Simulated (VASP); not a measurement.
# Bi2Pd (I4/mmm) in VASP: electric field gradients with PBEsol

Aim: the electric field gradients of Bi2Pd with PBEsol.

Everything below comes from runs of VASP 6.6.1. Logs are shortened: lines on timing, memory, paths and dates and some standing lists are left out, and cuts for length are marked.

## Step 1: The cell of the first run

Symmetry: I4/mmm, No. 139, tetragonal system. The conventional cell has a = 3.373 Å, b = 3.373 Å, c = 13.026 Å, α = 90.00°, β = 90.00°, γ = 90.00°. Within 3.9 Å of Bi (site symmetry 4mm) lie 4 Pd at 2.98 Å and 9 Bi at 3.37 to 3.79 Å. Within 3.9 Å of Pd (site symmetry 4/mmm) lie 8 Bi at 2.98 Å and 4 Pd at 3.37 Å.

## Step 2: Electric field gradients, PBEsol (24.70 Å³/atom)

INCAR reads:

```
SYSTEM = Bi2Pd
PREC = Accurate ; ENCUT = 520
EDIFF = 1E-8 ; ISMEAR = -1
SIGMA = 0.08 ; LREAL = .False.
LASPH = .True. ; NELM = 100
ALGO = Normal ; ISIF = 2
LWAVE = .False. ; LCHARG = .False.
GGA = PS ; LEFG = .True.
NBANDS = 27
```

KPOINTS reads:

```
regular mesh
0
Gamma
  15 15 15
  0 0 0
```

POSCAR reads:

```
Bi2Pd
1.0
   -1.6865847586      1.6865847586      6.5130666036
    1.6865847586     -1.6865847586      6.5130666036
    1.6865847586      1.6865847586     -6.5130666036
Bi Pd
2 1
Direct
    0.3630000000      0.3630000000      0.0000000000
    0.6370000000      0.6370000000      0.0000000000
    0.0000000000      0.0000000000      0.0000000000
```

Potentials or basis: VASP PAW PBE potentials, release 64 (Bi_d, Pd).

On the command line:

```
> cat potpaw_PBE.64/Bi_d/POTCAR potpaw_PBE.64/Pd/POTCAR > POTCAR
> mpirun -np 1 vasp_std > vasp.out
```

OUTCAR:

```text
SYSTEM = Bi2Pd
   PREC = Accurate
   ENCUT = 520
   EDIFF = 1E-8
   ISMEAR = -1
   LREAL = .False.
   LASPH = .True.
   NELM = 100
   ISIF = 2
   GGA = PS

 ion  position               nearest neighbor table
   1  0.363  0.363  0.000-   3 2.98   3 2.98   3 2.98   3 2.98   2 3.57   2 3.79   2 3.79   2 3.79
                             2 3.79
   2  0.637  0.637  0.000-   3 2.98   3 2.98   3 2.98   3 2.98   1 3.57   1 3.79   1 3.79   1 3.79
                             1 3.79
   3  0.000  0.000  0.000-   2 2.98   2 2.98   2 2.98   1 2.98   2 2.98   1 2.98   1 2.98   1 2.98

  LATTYP: Found a body centered tetragonal cell.
 ALAT       =     3.3731695172
 C/A-ratio  =     3.8616894706

  Lattice vectors:

 A1 = (  -1.6865847586,   1.6865847586,   6.5130666036)
 A2 = (   1.6865847586,  -1.6865847586,   6.5130666036)
 A3 = (   1.6865847586,   1.6865847586,  -6.5130666036)

Analysis of symmetry for initial positions (statically):
=====================================================================
 Subroutine PRICEL returns:
 Original cell was already a primitive cell.

 Routine SETGRP: Setting up the symmetry group for a
 body centered tetragonal supercell.

 Subroutine GETGRP returns: Found 16 space group operations
 (whereof 16 operations were pure point group operations)
 out of a pool of 16 trial point group operations.

The static configuration has the point symmetry D_4h.

Analysis of symmetry for dynamics (positions and initial velocities):
=====================================================================
 Subroutine PRICEL returns:
 Original cell was already a primitive cell.

 Routine SETGRP: Setting up the symmetry group for a
 body centered tetragonal supercell.

 Subroutine GETGRP returns: Found 16 space group operations
 (whereof 16 operations were pure point group operations)
 out of a pool of 16 trial point group operations.

The dynamic configuration has the point symmetry D_4h.

 Subroutine INISYM returns: Found 16 space group operations
 (whereof 16 operations are pure point group operations),
 and found     1 'primitive' translations

----------------------------------------------------------------------------------------

                                     Primitive cell

  volume of cell :      74.1074

  direct lattice vectors                    reciprocal lattice vectors
    -1.686584759  1.686584759  6.513066604     0.000000000  0.296457084  0.076768753
     1.686584759 -1.686584759  6.513066604     0.296457084  0.000000000  0.076768753
     1.686584759  1.686584759 -6.513066604     0.296457084  0.296457084  0.000000000

  length of vectors
     6.936077629  6.936077629  6.936077629     0.306235603  0.306235603  0.419253629

  position of ions in fractional coordinates (direct lattice)
     0.363000000  0.363000000  0.000000000
     0.637000000  0.637000000  0.000000000
     0.000000000  0.000000000  0.000000000

  ion indices of the primitive-cell ions
   primitive index   ion index
                 1           1
                 2           2
                 3           3

----------------------------------------------------------------------------------------

 KPOINTS: regular mesh

Automatic generation of k-mesh.
 Grid dimensions read from file:
 generate k-points for:   15   15   15

 Generating k-lattice:

  Cartesian coordinates                     Fractional coordinates (reciprocal lattice)
     0.000000000  0.019763806  0.005117917     0.066666667  0.000000000  0.000000000
     0.019763806  0.000000000  0.005117917     0.000000000  0.066666667  0.000000000
     0.019763806  0.019763806  0.000000000     0.000000000  0.000000000  0.066666667

  Length of vectors
     0.020415707  0.020415707  0.027950242

  Shift w.r.t. Gamma in fractional coordinates (k-lattice)
     0.000000000  0.000000000  0.000000000

 Subroutine IBZKPT returns following result:
 ===========================================

 Found    288 irreducible k-points:

 Following reciprocal coordinates:
            Coordinates               Weight
  0.000000  0.000000  0.000000      1.000000
  0.066667  0.000000 -0.000000      8.000000
  0.133333  0.000000 -0.000000      8.000000
  0.200000  0.000000 -0.000000      8.000000
  0.266667  0.000000 -0.000000      8.000000
  0.333333  0.000000 -0.000000      8.000000
[... 16 lines left out ...]
  0.133333  0.133333 -0.000000      8.000000
  0.200000  0.133333 -0.000000     16.000000
 [... further k-points ...]
   k-points           NKPTS =    288   k-points in BZ     NKDIM =    288   number of bands    NBANDS=     27
   number of dos      NEDOS =    301   number of ions     NIONS =      3
   total plane-waves  NPLWV = 157464
   dimension x,y,z NGX =    54 NGY =   54 NGZ =   54
   dimension x,y,z NGXF=   108 NGYF=  108 NGZF=  108
   ions per type =               2   1
   NGX,Y,Z   is equivalent  to a cutoff of  12.94, 12.94, 12.94 a.u.
   NGXF,Y,Z  is equivalent  to a cutoff of  25.89, 25.89, 25.89 a.u.
 SYSTEM =  Bi2Pd
   PREC   = accura    normal or accurate (medium, high low for compatibility)
   ISTART =      0    job   : 0-new  1-cont  2-samecut
   ICHARG =      2    charge: 1-file 2-atom 10-const
   ISPIN  =      1    spin polarized calculation?
   LNONCOLLINEAR =      F non collinear calculations
   LSORBIT =      F    spin-orbit coupling
   LASPH  =      T    aspherical Exc in radial PAW
   ENCUT  =  520.0 eV  38.22 Ry    6.18 a.u.  12.90 12.90 12.90*2*pi/ulx,y,z
   NELM   =    100;   NELMIN=  2; NELMDL= -5     # of ELM steps
   EDIFF  = 0.1E-07   stopping-criterion for ELM
   LREAL  =      F    real-space projection
   EDIFFG = 0.1E-06   stopping-criterion for IOM
   NSW    =      0    number of steps for IOM
   IBRION =     -1    ionic relax: 0-MD 1-quasi-New 2-CG
   NFREE  =      0    steps in history (QN), initial steepest desc. (CG)
   ISIF   =      2    stress and relaxation
   ISYM   =      2    0-nonsym 1-usesym 2-fastsym
   POTIM  = 0.5000    time-step for ionic-motion
   TEBEG  =    0.0;   TEEND  =   0.0 temperature during run
   PSTRESS=    0.0 pullay stress
   NELECT =      40.0000    total number of electrons
   NUPDOWN=      -1.0000    fix difference up-down
   EMIN   =  10.00;   EMAX   =-10.00  energy-range for DOS
   EFERMI =   0.00;   METHOD = LEGACY
   ISMEAR =    -1;   SIGMA  =   0.08  broadening in eV -4-tet -1-fermi 0-gaus
   EFERMI_NEDOS =   21; number of points for ismear=-14 and -15
   IALGO  =     38    algorithm
   IMIX   =      4    mixing-type and parameters
     AMIX     =   0.40;   BMIX     =  1.00
     AMIX_MAG =   1.60;   BMIX_MAG =  1.00
  volume/ion in A,a.u.               =      24.70       166.70
  Fermi-wavevector in a.u.,A,eV,Ry     =   1.332931  2.518874 24.173526  1.776704
  Thomas-Fermi vector in A             =   2.461828
   LORBIT       =      0    0 simple, 1 ext, 2 COOP (PROOUT), +10 PAW based schemes
   GGA     = PS    functional components
   LHFCALC =     F    Hartree Fock is set to
   AEXX    =    0.0000 exact exchange contribution
   IVDW    =     0    specifies the selected vdW correction
   LEPSILON=     F    determine dielectric tensor
   LRPA    =     F    only Hartree local field effects (RPA)
 non-spin polarized calculation
  energy-cutoff  :      520.00
  volume of cell :       74.11
 maximum number of plane-waves:      2013
 NGX is ok and might be reduce to    54
   NGX = 25   NGY = 25   NGZ = 25

 number of electron      40.0000000 magnetization

 Free energy of the ion-electron system (eV)
  ---------------------------------------------------
  ext. energy  EPLUGINS =         0.00000000
  ---------------------------------------------------
  free energy    TOTEN  =       -15.27390943 eV

  energy without entropy =      -15.24729692  energy(sigma->0) =      -15.26060318

 E-fermi :   8.8367     XC(G=0): -11.1825

 val. band max:        8.8324999746   @ k =   0.2667   0.2000   0.1333
 cond. band min:       8.8450241190   @ k =  -0.4667   0.4000   0.0000
 fundamental gap:      0.0125241445
 Fermi energy:         8.8367019043

 k-point     1 :       0.0000    0.0000    0.0000
  band No.  band energies     occupation
      1     -14.3386      2.00000
      2     -14.3296      2.00000
      3     -14.2582      2.00000
      4     -14.2052      2.00000
      5     -14.1488      2.00000
      6     -14.1488      2.00000
[... 709 lines left out ...]
     26      17.6112      0.00000
     27      17.8039      0.00000

 [... further k-points ...]

------------------------ aborting loop because EDIFF is reached ----------------------------------------

  FORCE on cell =-STRESS in cart. coord.  units (eV):
  Direction    XX          YY          ZZ          XY          YZ          ZX
  --------------------------------------------------------------------------------------
  -------------------------------------------------------------------------------------
  Total       -0.9090248     -0.9090248     -1.0843688      0.0000000      0.0000000      0.0000000
  in kB      -19.6528006    -19.6528006    -23.4436782      0.0000000      0.0000000      0.0000000
  external PRESSURE =     -20.9164264 kB  Pullay stress =       0.0000000 kB

 VOLUME and BASIS-vectors are now :
 -----------------------------------------------------------------------------
  energy-cutoff  :      520.00
  volume of cell :       74.11
      direct lattice vectors                 reciprocal lattice vectors
    -1.686584759  1.686584759  6.513066604     0.000000000  0.296457084  0.076768753
     1.686584759 -1.686584759  6.513066604     0.296457084  0.000000000  0.076768753
     1.686584759  1.686584759 -6.513066604     0.296457084  0.296457084  0.000000000

 POSITION                                       TOTAL-FORCE (eV/Angst)
 -----------------------------------------------------------------------------------
      0.00000      0.00000      4.72849        -0.000000     -0.000000      0.171871
      0.00000      0.00000      8.29765         0.000000      0.000000     -0.171871
      0.00000      0.00000      0.00000        -0.000000     -0.000000      0.000000
 -----------------------------------------------------------------------------------
    total drift:                                0.000000      0.000000     -0.000000

  FREE ENERGIE OF THE ION-ELECTRON SYSTEM (eV)
  ---------------------------------------------------
  free  energy   TOTEN  =       -15.2739094304 eV

  energy  without entropy=      -15.2472969242  energy(sigma->0) =      -15.26060318

 Electric field gradients (V/A^2)
---------------------------------------------------------------------
 ion       V_xx      V_yy      V_zz      V_xy      V_xz      V_yz
---------------------------------------------------------------------
   1     -13.367   -13.367    26.735    -0.001    -0.001    -0.001
   2     -13.367   -13.367    26.735    -0.001    -0.001    -0.001
   3       7.106     7.106   -14.211     0.001     0.000     0.000
---------------------------------------------------------------------

 Electric field gradients after diagonalization (V/A^2)
 (convention: |V_zz| > |V_xx| > |V_yy|)
----------------------------------------------------------------------
 ion       V_xx      V_yy      V_zz     asymmetry (V_yy - V_xx)/ V_zz
----------------------------------------------------------------------
   1     -13.368   -13.367    26.735       0.000
   2     -13.368   -13.367    26.735       0.000
   3       7.107     7.105   -14.211       0.000
----------------------------------------------------------------------

           NMR quadrupolar parameters

 Cq : quadrupolar parameter    Cq=e*Q*V_zz/h
 eta: asymmetry parameters     (V_yy - V_xx)/ V_zz
 Q  : nuclear electric quadrupole moment in mb (millibarn)
----------------------------------------------------------------------
 ion       Cq(MHz)       eta       Q (mb)
----------------------------------------------------------------------
   1       0.065       0.000       1.000
   2       0.065       0.000       1.000
   3      -0.034       0.000       1.000
----------------------------------------------------------------------
```

Wall time 41 min (1 thread of Intel Xeon Platinum 8259CL at 2.50GHz (Skylake/Cascade Lake), shared host); peak memory 0.76 GiB.

What came out:

```yaml
Free_energy: -15.2739 eV
Pressure: -2.1 GPa
Largest_force: 0.172 eV/Å
Band_gap_on_the_k_mesh: zero (bands 20 and 21 overlap by 3.14 eV)
Largest_electric_field_gradient_by_atom: Bi +26.7; Pd -14.2 V/Å²
```

Forces on the atoms (eV/Å):
```
Bi   0.000  0.000  0.172
Bi   0.000  0.000 -0.172
Pd   0.000  0.000  0.000
```

Stress tensor (GPa, compression positive):
```
-1.97  0.00  0.00
 0.00 -1.97  0.00
 0.00  0.00 -2.34
```

Levels at points of the mesh, in eV from the Fermi level:
```tsv
k point	band 16	band 17	band 18	band 19	band 20	band 21	band 22	band 23	band 24	band 25
(0.00, 0.00, 0.00)	-3.10	-2.74	-2.50	1.66	2.46	2.46	3.12	3.12	4.48	5.97
```

Electric field gradients, principal values (V/Å²):
```csv
atom,least,middle,greatest (by size)
1 Bi,-13.367,-13.368,26.735
2 Bi,-13.367,-13.368,26.735
3 Pd,7.105,7.107,-14.211
```

Caveat: without QUAD_EFG the Cq values of the log hold for a quadrupole moment of 1 mb, not for the nuclei; the PAW data sets were made with another functional, which shifts forces and pressure a little; spin-orbit coupling is left out, which moves the levels of the heavy elements.
